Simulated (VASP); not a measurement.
# KRb3 in VASP: single point with PBEsol

Aim: the single point of KRb3 with PBEsol.

All numbers are computed with VASP 6.6.1; they aren't measurements. Logs are shortened: lines on timing, memory, paths and dates and some standing lists are left out, and cuts for length are marked.

**1. The cell of the first run**

The cell holds a slab with vacuum, 4 atoms: a = 4.972 Å, b = 4.972 Å, c = 26.032 Å, α = 90.00°, β = 90.00°, γ = 90.00°.

**2. Single point, PBEsol**

The input, INCAR:

```
ALGO = Fast ; DIPOL = 0.5 0.5 0.537
EDIFF = 1E-6 ; ENCUT = 520
GGA = PS ; IDIPOL = 3
ISIF = 2 ; ISMEAR = 0
LASPH = T ; LCHARG = F
LDIPOL = T ; LREAL = F
LWAVE = F ; NBANDS = 26
NELM = 60 ; PREC = Accurate
SIGMA = 0.1
```

The input, KPOINTS:

```
k-points
0
Gamma
  6 6 1
```

The input, POSCAR:

```
KRb3
1.0
    4.9721469186      0.0000000000      0.0000000000
    0.0000000000      4.9721469186      0.0000000000
    0.0000000000      0.0000000000     26.0316776064
Rb K
3 1
Direct
    0.5000000000      0.5000000000      0.3265252485
    0.0000000000      0.0000000000      0.4615852649
    0.5000000000      0.5000000000      0.5966452812
    0.5000000000      0.6666666667      0.7621112031
```

Potentials or basis: VASP PAW PBE potentials, release 64 (Rb_sv, K_sv).

Launch:

```
cat potpaw_PBE.64/Rb_sv/POTCAR potpaw_PBE.64/K_sv/POTCAR > POTCAR
mpirun -np 1 vasp_std > vasp.out
```

OUTCAR:

```text
EDIFF = 1E-6
   ENCUT = 520
   GGA = PS
   ISIF = 2
   ISMEAR = 0
   LASPH = T
   LREAL = F
   NELM = 60
   PREC = Accurate

 ion  position               nearest neighbor table
   1  0.500  0.500  0.327-   2 4.97   2 4.97   2 4.97   2 4.97
   2  0.000  0.000  0.462-   3 4.97   3 4.97   3 4.97   3 4.97   1 4.97   1 4.97   1 4.97   1 4.97

   3  0.500  0.500  0.597-   4 4.39   2 4.97   2 4.97   2 4.97   2 4.97
   4  0.500  0.667  0.762-   3 4.39

  LATTYP: Found a simple tetragonal cell.
 ALAT       =     4.9721469186
 C/A-ratio  =     5.2355004855

  Lattice vectors:

 A1 = (   4.9721469186,   0.0000000000,   0.0000000000)
 A2 = (   0.0000000000,   4.9721469186,   0.0000000000)
 A3 = (   0.0000000000,   0.0000000000,  26.0316776064)

Analysis of symmetry for initial positions (statically):
=====================================================================
 Subroutine PRICEL returns:
 Original cell was already a primitive cell.

 Routine SETGRP: Setting up the symmetry group for a
 simple tetragonal supercell.

 Subroutine GETGRP returns: Found  2 space group operations
 (whereof  2 operations were pure point group operations)
 out of a pool of 16 trial point group operations.

The static configuration has the point symmetry C_1h.

Analysis of symmetry for dynamics (positions and initial velocities):
=====================================================================
 Subroutine PRICEL returns:
 Original cell was already a primitive cell.

 Routine SETGRP: Setting up the symmetry group for a
 simple tetragonal supercell.

 Subroutine GETGRP returns: Found  2 space group operations
 (whereof  2 operations were pure point group operations)
 out of a pool of 16 trial point group operations.

The dynamic configuration has the point symmetry C_1h.

 Subroutine INISYM returns: Found  2 space group operations
 (whereof  2 operations are pure point group operations),
 and found     1 'primitive' translations

----------------------------------------------------------------------------------------

                                     Primitive cell

  volume of cell :     643.5615

  direct lattice vectors                    reciprocal lattice vectors
     4.972146919  0.000000000  0.000000000     0.201120364  0.000000000  0.000000000
     0.000000000  4.972146919  0.000000000     0.000000000  0.201120364  0.000000000
     0.000000000  0.000000000 26.031677606     0.000000000  0.000000000  0.038414735

  length of vectors
     4.972146919  4.972146919 26.031677606     0.201120364  0.201120364  0.038414735

  position of ions in fractional coordinates (direct lattice)
     0.500000000  0.500000000  0.326525248
     0.000000000  0.000000000  0.461585265
     0.500000000  0.500000000  0.596645281
     0.500000000  0.666666667  0.762111203

  ion indices of the primitive-cell ions
   primitive index   ion index
                 1           1
                 2           2
                 3           3
                 4           4

----------------------------------------------------------------------------------------

 KPOINTS: k-points

Automatic generation of k-mesh.
 Grid dimensions read from file:
 generate k-points for:    6    6    1

 Generating k-lattice:

  Cartesian coordinates                     Fractional coordinates (reciprocal lattice)
     0.033520061  0.000000000  0.000000000     0.166666667  0.000000000  0.000000000
     0.000000000  0.033520061  0.000000000     0.000000000  0.166666667  0.000000000
     0.000000000  0.000000000  0.038414735     0.000000000  0.000000000  1.000000000

  Length of vectors
     0.033520061  0.033520061  0.038414735

  Shift w.r.t. Gamma in fractional coordinates (k-lattice)
     0.000000000  0.000000000  0.000000000

 Subroutine IBZKPT returns following result:
 ===========================================

 Found     16 irreducible k-points:

 Following reciprocal coordinates:
            Coordinates               Weight
  0.000000  0.000000  0.000000      1.000000
  0.166667  0.000000  0.000000      2.000000
  0.000000  0.166667  0.000000      2.000000
  0.333333  0.000000  0.000000      2.000000
  0.000000  0.333333  0.000000      2.000000
  0.500000  0.000000  0.000000      1.000000
[... 8 lines left out ...]
 -0.333333  0.500000  0.000000      2.000000
  0.500000  0.500000  0.000000      1.000000
   k-points           NKPTS =     16   k-points in BZ     NKDIM =     16   number of bands    NBANDS=     26
   number of dos      NEDOS =    301   number of ions     NIONS =      4
   total plane-waves  NPLWV = 313600
   dimension x,y,z NGX =    40 NGY =   40 NGZ =  196
   dimension x,y,z NGXF=    80 NGYF=   80 NGZF=  392
   ions per type =               3   1
   NGX,Y,Z   is equivalent  to a cutoff of  13.37, 13.37, 12.52 a.u.
   NGXF,Y,Z  is equivalent  to a cutoff of  26.75, 26.75, 25.03 a.u.
 SYSTEM =  unknown system
   PREC   = accura    normal or accurate (medium, high low for compatibility)
   ISTART =      0    job   : 0-new  1-cont  2-samecut
   ICHARG =      2    charge: 1-file 2-atom 10-const
   ISPIN  =      1    spin polarized calculation?
   LNONCOLLINEAR =      F non collinear calculations
   LSORBIT =      F    spin-orbit coupling
   LASPH  =      T    aspherical Exc in radial PAW
   ENCUT  =  520.0 eV  38.22 Ry    6.18 a.u.   9.24  9.24 48.40*2*pi/ulx,y,z
   NELM   =     60;   NELMIN=  2; NELMDL= -5     # of ELM steps
   EDIFF  = 0.1E-05   stopping-criterion for ELM
   LREAL  =      F    real-space projection
   EDIFFG = 0.1E-04   stopping-criterion for IOM
   NSW    =      0    number of steps for IOM
   IBRION =     -1    ionic relax: 0-MD 1-quasi-New 2-CG
   NFREE  =      0    steps in history (QN), initial steepest desc. (CG)
   ISIF   =      2    stress and relaxation
   ISYM   =      2    0-nonsym 1-usesym 2-fastsym
   POTIM  = 0.5000    time-step for ionic-motion
   TEBEG  =    0.0;   TEEND  =   0.0 temperature during run
   PSTRESS=    0.0 pullay stress
   NELECT =      36.0000    total number of electrons
   NUPDOWN=      -1.0000    fix difference up-down
   EMIN   =  10.00;   EMAX   =-10.00  energy-range for DOS
   EFERMI =   0.00;   METHOD = LEGACY
   ISMEAR =     0;   SIGMA  =   0.10  broadening in eV -4-tet -1-fermi 0-gaus
   EFERMI_NEDOS =   21; number of points for ismear=-14 and -15
   IALGO  =     68    algorithm
   IMIX   =      4    mixing-type and parameters
     AMIX     =   0.40;   BMIX     =  1.00
     AMIX_MAG =   1.60;   BMIX_MAG =  1.00
  volume/ion in A,a.u.               =     160.89      1085.74
  Fermi-wavevector in a.u.,A,eV,Ry     =   0.626103  1.183163  5.333548  0.392005
  Thomas-Fermi vector in A             =   1.687239
   LORBIT       =      0    0 simple, 1 ext, 2 COOP (PROOUT), +10 PAW based schemes
   GGA     = PS    functional components
   LHFCALC =     F    Hartree Fock is set to
   AEXX    =    0.0000 exact exchange contribution
   IVDW    =     0    specifies the selected vdW correction
   LEPSILON=     F    determine dielectric tensor
   LRPA    =     F    only Hartree local field effects (RPA)
 non-spin polarized calculation
 RMM-DIIS sequential band-by-band and
 Gauss-broadening in eV      SIGMA  =   0.10
  energy-cutoff  :      520.00
  volume of cell :      643.56
 maximum number of plane-waves:     17360
 NGX is ok and might be reduce to    40
   NGX = 19   NGY = 19   NGZ = 97

 dipolmoment           0.000000      0.000000     -0.006908 electrons x Angstroem

 number of electron      36.0000000 magnetization

 dipolmoment           0.000000      0.000000      0.021569 electrons x Angstroem

 Free energy of the ion-electron system (eV)
  ---------------------------------------------------
  ext. energy  EPLUGINS =         0.00000000
  ---------------------------------------------------
  free energy    TOTEN  =        -3.68613443 eV

  energy without entropy =       -3.65163280  energy(sigma->0) =       -3.66888361

 E-fermi :  -0.9961     XC(G=0):  -3.5838

 val. band max:       -1.0108949762   @ k =  -0.1667   0.5000   0.0000
 cond. band min:      -0.9794860566   @ k =   0.5000   0.1667   0.0000
 fundamental gap:      0.0314089197
 Fermi energy:        -0.9960597845

 k-point     1 :       0.0000    0.0000    0.0000
  band No.  band energies     occupation
      1     -33.5261      2.00000
      2     -30.1044      2.00000
      3     -29.9449      2.00000
      4     -29.7888      2.00000
      5     -17.0818      2.00000
      6     -17.0375      2.00000
[... 18 lines left out ...]
     25       1.4050      0.00000
     26       1.5830      0.00000

 k-point     2 :       0.1667    0.0000    0.0000
  band No.  band energies     occupation
      1     -33.5259      2.00000
      2     -30.1040      2.00000
      3     -29.9445      2.00000
      4     -29.7884      2.00000
      5     -17.0814      2.00000
      6     -17.0420      2.00000
[... 18 lines left out ...]
     25       1.1257      0.00000
     26       1.5009      0.00000

 k-point     3 :       0.0000    0.1667    0.0000
  band No.  band energies     occupation
      1     -33.5259      2.00000
      2     -30.1040      2.00000
      3     -29.9445      2.00000
      4     -29.7884      2.00000
      5     -17.0814      2.00000
      6     -17.0407      2.00000
[... 18 lines left out ...]
     25       1.1499      0.00000
     26       1.4780      0.00000

 k-point     4 :       0.3333    0.0000    0.0000
  band No.  band energies     occupation
      1     -33.5257      2.00000
      2     -30.1032      2.00000
      3     -29.9437      2.00000
      4     -29.7876      2.00000
      5     -17.0805      2.00000
      6     -17.0511      2.00000
[... 18 lines left out ...]
     25       0.8752      0.00000
     26       1.3095      0.00000

 k-point     5 :       0.0000    0.3333    0.0000
  band No.  band energies     occupation
      1     -33.5257      2.00000
      2     -30.1032      2.00000
      3     -29.9437      2.00000
      4     -29.7876      2.00000
      5     -17.0806      2.00000
      6     -17.0497      2.00000
[... 18 lines left out ...]
     25       0.8799      0.00000
     26       1.3034      0.00000

 k-point     6 :       0.5000    0.0000    0.0000
  band No.  band energies     occupation
      1     -33.5255      2.00000
      2     -30.1028      2.00000
      3     -29.9433      2.00000
      4     -29.7872      2.00000
      5     -17.0801      2.00000
      6     -17.0556      2.00000
[... 195 lines left out ...]
 k-point    13 :       0.3333    0.3333    0.0000
  band No.  band energies     occupation
      1     -33.5253      2.00000
      2     -30.1021      2.00000
      3     -29.9426      2.00000
      4     -29.7864      2.00000
      5     -17.0794      2.00000
      6     -17.0498      2.00000
[... 18 lines left out ...]
     25       0.8630      0.00000
     26       0.8937      0.00000

 k-point    14 :       0.5000    0.3333    0.0000
  band No.  band energies     occupation
      1     -33.5251      2.00000
      2     -30.1017      2.00000
      3     -29.9422      2.00000
      4     -29.7860      2.00000
      5     -17.0790      2.00000
      6     -17.0543      2.00000
[... 18 lines left out ...]
     25       0.8904      0.00000
     26       1.1563      0.00000

 k-point    15 :      -0.3333    0.5000    0.0000
  band No.  band energies     occupation
      1     -33.5251      2.00000
      2     -30.1017      2.00000
      3     -29.9422      2.00000
      4     -29.7860      2.00000
      5     -17.0790      2.00000
      6     -17.0529      2.00000
[... 18 lines left out ...]
     25       0.9311      0.00000
     26       1.1689      0.00000

 k-point    16 :       0.5000    0.5000    0.0000
  band No.  band energies     occupation
      1     -33.5250      2.00000
      2     -30.1013      2.00000
      3     -29.9418      2.00000
      4     -29.7856      2.00000
      5     -17.0786      2.00000
      6     -17.0538      2.00000
[... 18 lines left out ...]
     25       0.6664      0.00000
     26       0.8516      0.00000

------------------------ aborting loop because EDIFF is reached ----------------------------------------

 vacuum level on the upper side and lower side of the slab       (xc-potential included)        -0.449         0.976

  FORCE on cell =-STRESS in cart. coord.  units (eV):
  Direction    XX          YY          ZZ          XY          YZ          ZX
  --------------------------------------------------------------------------------------
  -------------------------------------------------------------------------------------
  Total       -0.6734781     -0.6657129     -0.0742870      0.0000000      0.1296405      0.0000000
  in kB       -1.6766562     -1.6573243     -0.1849410      0.0000000      0.3227464      0.0000000
  external PRESSURE =      -1.1729738 kB  Pullay stress =       0.0000000 kB

 VOLUME and BASIS-vectors are now :
 -----------------------------------------------------------------------------
  energy-cutoff  :      520.00
  volume of cell :      643.56
      direct lattice vectors                 reciprocal lattice vectors
     4.972146919  0.000000000  0.000000000     0.201120364  0.000000000  0.000000000
     0.000000000  4.972146919  0.000000000     0.000000000  0.201120364  0.000000000
     0.000000000  0.000000000 26.031677606     0.000000000  0.000000000  0.038414735

 POSITION                                       TOTAL-FORCE (eV/Angst)
 -----------------------------------------------------------------------------------
      2.48607      2.48607      8.50000         0.000000     -0.000228      0.009218
      0.00000      0.00000     12.01584         0.000000     -0.000088      0.001288
      2.48607      2.48607     15.53168         0.000000     -0.029530     -0.010787
      2.48607      3.31476     19.83903         0.000000      0.029847      0.000280
 -----------------------------------------------------------------------------------
    total drift:                                0.000000      0.000114     -0.001104

  FREE ENERGIE OF THE ION-ELECTRON SYSTEM (eV)
  ---------------------------------------------------
  free  energy   TOTEN  =        -3.6861344299 eV

  energy  without entropy=       -3.6516327950  energy(sigma->0) =       -3.66888361

 vacuum level on the upper side and lower side of the slab         0.727         2.351
```

It took 6.1 min on 1 thread of Intel Xeon 6975P-C (Granite Rapids), shared host; peak memory 0.8 GiB.

What came out:

* Free energy: -3.6861 eV
* Largest force: 0.031 eV/Å
* Band gap on the k mesh: zero (band 18 reaches -0.17 eV, above the bottom of band 19 at -1.86 eV)

Forces on the atoms (eV/Å):
```
Rb   0.000  0.000  0.009
Rb   0.000  0.000  0.001
Rb   0.000 -0.030 -0.011
K    0.000  0.030  0.000
```

Caveat: the PAW data sets were made with another functional, which shifts forces and pressure a little.
